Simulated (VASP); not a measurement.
# YbPb (P4/mmm) in VASP: single point with LDA

Aim: the single point of YbPb with LDA.

Everything below comes from runs of VASP 6.6.1. Logs are shortened: lines on timing, memory, paths and dates and some standing lists are left out, and cuts for length are marked.

## Step 1: The cell of the first run

The structure is tetragonal, space group P4/mmm (No. 123). Conventional cell: a = 3.596 Å, b = 3.596 Å, c = 4.443 Å, α = 90.00°, β = 90.00°, γ = 90.00°. Within 4.4 Å of Yb (site symmetry 4/mmm) lie 8 Pb at 3.38 Å and 4 Yb at 3.60 Å. Within 4.4 Å of Pb (site symmetry 4/mmm) lie 8 Yb at 3.38 Å and 4 Pb at 3.60 Å.

## Step 2: Single point, LDA

The input, INCAR:

```
ALGO = Normal
EDIFF = 1E-6
ENCUT = 520
GGA = CA
ISIF = 2
ISMEAR = -1
LASPH = True
LCHARG = False
LREAL = False
LWAVE = False
NBANDS = 26
NELM = 60
PREC = Accurate
SIGMA = 0.1
```

The input, KPOINTS:

```
k-points
0
Gamma
  8 8 6
```

The input, POSCAR:

```
YbPb
1.0
    3.5956400000      0.0000000000      0.0000000000
    0.0000000000      3.5956400000      0.0000000000
    0.0000000000      0.0000000000      4.4430000000
Yb Pb
1 1
Direct
    0.5000000000      0.5000000000      0.5000000000
    0.0000000000      0.0000000000      0.0000000000
```

Potentials or basis: VASP PAW PBE potentials, release 64 (Yb, Pb_d).

Started as:

```
$ cat potpaw_PBE.64/Yb/POTCAR potpaw_PBE.64/Pb_d/POTCAR > POTCAR
$ mpirun -np 1 vasp_std > vasp.out
```

OUTCAR:

```text
EDIFF = 1E-6
   ENCUT = 520
   GGA = CA
   ISIF = 2
   ISMEAR = -1
   LASPH = True
   LREAL = False
   NELM = 60
   PREC = Accurate

 ion  position               nearest neighbor table
   1  0.500  0.500  0.500-   2 3.38   2 3.38   2 3.38   2 3.38   2 3.38   2 3.38   2 3.38   2 3.38

   2  0.000  0.000  0.000-   1 3.38   1 3.38   1 3.38   1 3.38   1 3.38   1 3.38   1 3.38   1 3.38

  LATTYP: Found a simple tetragonal cell.
 ALAT       =     3.5956400000
 C/A-ratio  =     1.2356631921

  Lattice vectors:

 A1 = (   3.5956400000,   0.0000000000,   0.0000000000)
 A2 = (   0.0000000000,   3.5956400000,   0.0000000000)
 A3 = (   0.0000000000,   0.0000000000,   4.4430000000)

Analysis of symmetry for initial positions (statically):
=====================================================================
 Subroutine PRICEL returns:
 Original cell was already a primitive cell.

 Routine SETGRP: Setting up the symmetry group for a
 simple tetragonal supercell.

 Subroutine GETGRP returns: Found 16 space group operations
 (whereof 16 operations were pure point group operations)
 out of a pool of 16 trial point group operations.

The static configuration has the point symmetry D_4h.

Analysis of symmetry for dynamics (positions and initial velocities):
=====================================================================
 Subroutine PRICEL returns:
 Original cell was already a primitive cell.

 Routine SETGRP: Setting up the symmetry group for a
 simple tetragonal supercell.

 Subroutine GETGRP returns: Found 16 space group operations
 (whereof 16 operations were pure point group operations)
 out of a pool of 16 trial point group operations.

The dynamic configuration has the point symmetry D_4h.

 Subroutine INISYM returns: Found 16 space group operations
 (whereof 16 operations are pure point group operations),
 and found     1 'primitive' translations

----------------------------------------------------------------------------------------

                                     Primitive cell

  volume of cell :      57.4419

  direct lattice vectors                    reciprocal lattice vectors
     3.595640000  0.000000000  0.000000000     0.278114605  0.000000000  0.000000000
     0.000000000  3.595640000  0.000000000     0.000000000  0.278114605  0.000000000
     0.000000000  0.000000000  4.443000000     0.000000000  0.000000000  0.225073149

  length of vectors
     3.595640000  3.595640000  4.443000000     0.278114605  0.278114605  0.225073149

  position of ions in fractional coordinates (direct lattice)
     0.500000000  0.500000000  0.500000000
     0.000000000  0.000000000  0.000000000

  ion indices of the primitive-cell ions
   primitive index   ion index
                 1           1
                 2           2

----------------------------------------------------------------------------------------

 KPOINTS: k-points

Automatic generation of k-mesh.
 Grid dimensions read from file:
 generate k-points for:    8    8    6

 Generating k-lattice:

  Cartesian coordinates                     Fractional coordinates (reciprocal lattice)
     0.034764326  0.000000000  0.000000000     0.125000000  0.000000000  0.000000000
     0.000000000  0.034764326  0.000000000     0.000000000  0.125000000  0.000000000
     0.000000000  0.000000000  0.037512191     0.000000000  0.000000000  0.166666667

  Length of vectors
     0.034764326  0.034764326  0.037512191

  Shift w.r.t. Gamma in fractional coordinates (k-lattice)
     0.000000000  0.000000000  0.000000000

 Subroutine IBZKPT returns following result:
 ===========================================

 Found     60 irreducible k-points:

 Following reciprocal coordinates:
            Coordinates               Weight
  0.000000  0.000000  0.000000      1.000000
  0.125000  0.000000  0.000000      4.000000
  0.250000  0.000000  0.000000      4.000000
  0.375000  0.000000  0.000000      4.000000
  0.500000  0.000000  0.000000      2.000000
  0.125000  0.125000  0.000000      4.000000
[... 16 lines left out ...]
  0.375000  0.125000  0.166667     16.000000
  0.500000  0.125000  0.166667      8.000000
 [... further k-points ...]
   k-points           NKPTS =     60   k-points in BZ     NKDIM =     60   number of bands    NBANDS=     26
   number of dos      NEDOS =    301   number of ions     NIONS =      2
   total plane-waves  NPLWV =  28224
   dimension x,y,z NGX =    28 NGY =   28 NGZ =   36
   dimension x,y,z NGXF=    56 NGYF=   56 NGZF=   72
   ions per type =               1   1
   NGX,Y,Z   is equivalent  to a cutoff of  12.95, 12.95, 13.47 a.u.
   NGXF,Y,Z  is equivalent  to a cutoff of  25.89, 25.89, 26.94 a.u.
 SYSTEM =  unknown system
   PREC   = accura    normal or accurate (medium, high low for compatibility)
   ISTART =      0    job   : 0-new  1-cont  2-samecut
   ICHARG =      2    charge: 1-file 2-atom 10-const
   ISPIN  =      1    spin polarized calculation?
   LNONCOLLINEAR =      F non collinear calculations
   LSORBIT =      F    spin-orbit coupling
   LASPH  =      T    aspherical Exc in radial PAW
   ENCUT  =  520.0 eV  38.22 Ry    6.18 a.u.   6.69  6.69  8.26*2*pi/ulx,y,z
   NELM   =     60;   NELMIN=  2; NELMDL= -5     # of ELM steps
   EDIFF  = 0.1E-05   stopping-criterion for ELM
   LREAL  =      F    real-space projection
   EDIFFG = 0.1E-04   stopping-criterion for IOM
   NSW    =      0    number of steps for IOM
   IBRION =     -1    ionic relax: 0-MD 1-quasi-New 2-CG
   NFREE  =      0    steps in history (QN), initial steepest desc. (CG)
   ISIF   =      2    stress and relaxation
   ISYM   =      2    0-nonsym 1-usesym 2-fastsym
   POTIM  = 0.5000    time-step for ionic-motion
   TEBEG  =    0.0;   TEEND  =   0.0 temperature during run
   PSTRESS=    0.0 pullay stress
   NELECT =      38.0000    total number of electrons
   NUPDOWN=      -1.0000    fix difference up-down
   EMIN   =  10.00;   EMAX   =-10.00  energy-range for DOS
   EFERMI =   0.00;   METHOD = LEGACY
   ISMEAR =    -1;   SIGMA  =   0.10  broadening in eV -4-tet -1-fermi 0-gaus
   EFERMI_NEDOS =   21; number of points for ismear=-14 and -15
   IALGO  =     38    algorithm
   IMIX   =      4    mixing-type and parameters
     AMIX     =   0.40;   BMIX     =  1.00
     AMIX_MAG =   1.60;   BMIX_MAG =  1.00
  volume/ion in A,a.u.               =      28.72       193.82
  Fermi-wavevector in a.u.,A,eV,Ry     =   1.426461  2.695620 27.684998  2.034790
  Thomas-Fermi vector in A             =   2.546735
   LORBIT       =      0    0 simple, 1 ext, 2 COOP (PROOUT), +10 PAW based schemes
   GGA     = CA    functional components
   LHFCALC =     F    Hartree Fock is set to
   AEXX    =    0.0000 exact exchange contribution
   IVDW    =     0    specifies the selected vdW correction
   LEPSILON=     F    determine dielectric tensor
   LRPA    =     F    only Hartree local field effects (RPA)
 non-spin polarized calculation
  energy-cutoff  :      520.00
  volume of cell :       57.44
 maximum number of plane-waves:      1568
 NGX is ok and might be reduce to    28
   NGX = 13   NGY = 13   NGZ = 17

 number of electron      37.9999987 magnetization

 Free energy of the ion-electron system (eV)
  ---------------------------------------------------
  ext. energy  EPLUGINS =         0.00000000
  ---------------------------------------------------
  free energy    TOTEN  =        -9.57846160 eV

  energy without entropy =       -9.49348368  energy(sigma->0) =       -9.53597264

 E-fermi :   4.8137     XC(G=0): -10.7548

 val. band max:        4.7865501092   @ k =   0.1250   0.1250   0.0000
 cond. band min:       4.8197909169   @ k =   0.1250   0.0000   0.0000
 fundamental gap:      0.0332408077
 Fermi energy:         4.8137196038

 k-point     1 :       0.0000    0.0000    0.0000
  band No.  band energies     occupation
      1     -46.7164      2.00000
      2     -19.2437      2.00000
      3     -19.1507      2.00000
      4     -19.1507      2.00000
      5     -11.8659      2.00000
      6     -11.7196      2.00000
[... 18 lines left out ...]
     25       9.3691      0.00000
     26      10.4570      0.00000

 k-point     2 :       0.1250    0.0000    0.0000
  band No.  band energies     occupation
      1     -46.7151      2.00000
      2     -19.2402      2.00000
      3     -19.1904      2.00000
      4     -19.1476      2.00000
      5     -11.8442      2.00000
      6     -11.7074      2.00000
[... 18 lines left out ...]
     25       9.9412      0.00000
     26      10.5728      0.00000

 k-point     3 :       0.2500    0.0000    0.0000
  band No.  band energies     occupation
      1     -46.7120      2.00000
      2     -19.2848      2.00000
      3     -19.2318      2.00000
      4     -19.1401      2.00000
      5     -11.8046      2.00000
      6     -11.6859      2.00000
[... 18 lines left out ...]
     25      11.0615      0.00000
     26      11.0771      0.00000

 k-point     4 :       0.3750    0.0000    0.0000
  band No.  band energies     occupation
      1     -46.7088      2.00000
      2     -19.3771      2.00000
      3     -19.2233      2.00000
      4     -19.1326      2.00000
      5     -11.7810      2.00000
      6     -11.7075      2.00000
[... 18 lines left out ...]
     25      11.5762      0.00000
     26      11.9329      0.00000

 k-point     5 :       0.5000    0.0000    0.0000
  band No.  band energies     occupation
      1     -46.7075      2.00000
      2     -19.4147      2.00000
      3     -19.2198      2.00000
      4     -19.1294      2.00000
      5     -11.7741      2.00000
      6     -11.7164      2.00000
[... 18 lines left out ...]
     25      11.5994      0.00000
     26      12.3120      0.00000

 k-point     6 :       0.1250    0.1250    0.0000
  band No.  band energies     occupation
      1     -46.7138      2.00000
      2     -19.2365      2.00000
      3     -19.1896      2.00000
      4     -19.1842      2.00000
      5     -11.8196      2.00000
      6     -11.6983      2.00000
[... 427 lines left out ...]
 k-point    21 :       0.1250    0.1250    0.1667
  band No.  band energies     occupation
      1     -46.7137      2.00000
      2     -19.2461      2.00000
      3     -19.1886      2.00000
      4     -19.1843      2.00000
      5     -11.8192      2.00000
      6     -11.6901      2.00000
[... 18 lines left out ...]
     25      10.0707      0.00000
     26      12.4815      0.00000

 k-point    22 :       0.2500    0.1250    0.1667
  band No.  band energies     occupation
      1     -46.7106      2.00000
      2     -19.2793      2.00000
      3     -19.2358      2.00000
      4     -19.1777      2.00000
      5     -11.7729      2.00000
      6     -11.6993      2.00000
[... 18 lines left out ...]
     25      10.4690      0.00000
     26      12.4540      0.00000

 k-point    23 :       0.3750    0.1250    0.1667
  band No.  band energies     occupation
      1     -46.7075      2.00000
      2     -19.3697      2.00000
      3     -19.2259      2.00000
      4     -19.1690      2.00000
      5     -11.7467      2.00000
      6     -11.7252      2.00000
[... 18 lines left out ...]
     25      10.9053      0.00000
     26      11.8866      0.00000

 k-point    24 :       0.5000    0.1250    0.1667
  band No.  band energies     occupation
      1     -46.7062      2.00000
      2     -19.4067      2.00000
      3     -19.2217      2.00000
      4     -19.1654      2.00000
      5     -11.7398      2.00000
      6     -11.7361      2.00000
[... 18 lines left out ...]
     25      11.4120      0.00000
     26      11.8243      0.00000

 [... further k-points ...]
[... 5 lines left out ...]
  --------------------------------------------------------------------------------------
  -------------------------------------------------------------------------------------
  Total       -1.3270250     -1.3270250     -1.1348873      0.0000000      0.0000000      0.0000000
  in kB      -37.0135683    -37.0135683    -31.6544380      0.0000000      0.0000000      0.0000000
  external PRESSURE =     -35.2271916 kB  Pullay stress =       0.0000000 kB

 VOLUME and BASIS-vectors are now :
 -----------------------------------------------------------------------------
  energy-cutoff  :      520.00
  volume of cell :       57.44
      direct lattice vectors                 reciprocal lattice vectors
     3.595640000  0.000000000  0.000000000     0.278114605  0.000000000  0.000000000
     0.000000000  3.595640000  0.000000000     0.000000000  0.278114605  0.000000000
     0.000000000  0.000000000  4.443000000     0.000000000  0.000000000  0.225073149

 POSITION                                       TOTAL-FORCE (eV/Angst)
 -----------------------------------------------------------------------------------
      1.79782      1.79782      2.22150         0.000000      0.000000      0.000000
      0.00000      0.00000      0.00000         0.000000      0.000000      0.000000
 -----------------------------------------------------------------------------------
    total drift:                                0.000000      0.000000      0.000000

  FREE ENERGIE OF THE ION-ELECTRON SYSTEM (eV)
  ---------------------------------------------------
  free  energy   TOTEN  =        -9.5784616043 eV

  energy  without entropy=       -9.4934836799  energy(sigma->0) =       -9.53597264
```

Wall time 4 min (1 thread of Intel Xeon Platinum 8488C (Sapphire Rapids), shared host); peak memory 0.24 GiB.

Results:

```
Free energy            : -9.5785 eV
Pressure               : -3.5 GPa
Band gap on the k mesh : zero (band 19 reaches 5.65 eV, above the bottom of band 20 at 4.31 eV)
```

Levels at points of the mesh, in eV from the Fermi level:
| k point | band 15 | band 16 | band 17 | band 18 | band 19 | band 20 | band 21 | band 22 | band 23 | band 24 |
| --- | --- | --- | --- | --- | --- | --- | --- | --- | --- | --- |
| (0.00, 0.00, 0.00) | -0.55 | -0.55 | -0.54 | -0.43 | 0.09 | 0.72 | 3.13 | 3.13 | 3.40 | 4.56 |
| (0.50, 0.00, 0.00) | -0.57 | -0.56 | -0.52 | -0.50 | -0.48 | 1.01 | 2.05 | 4.28 | 4.72 | 6.43 |
| (0.50, 0.50, 0.00) | -0.57 | -0.50 | -0.49 | -0.43 | -0.43 | 0.48 | 2.20 | 2.20 | 2.30 | 2.74 |
| (0.00, 0.00, 0.50) | -0.55 | -0.54 | -0.50 | -0.50 | 0.83 | 1.61 | 1.61 | 3.34 | 5.59 | 6.64 |
| (0.50, 0.00, 0.50) | -0.58 | -0.57 | -0.55 | -0.51 | -0.48 | -0.48 | 3.52 | 4.11 | 4.20 | 4.32 |
| (0.50, 0.50, 0.50) | -0.57 | -0.53 | -0.52 | -0.52 | -0.50 | -0.50 | 3.52 | 3.79 | 3.79 | 3.92 |

Caveat: the PAW data sets were made with another functional, which shifts forces and pressure a little; spin-orbit coupling is left out, which moves the levels of the heavy elements; without U or exact exchange the f levels are misplaced, which can shift volumes. Spin polarisation is off, so any magnetic state and its effect on volume and gap are missing.
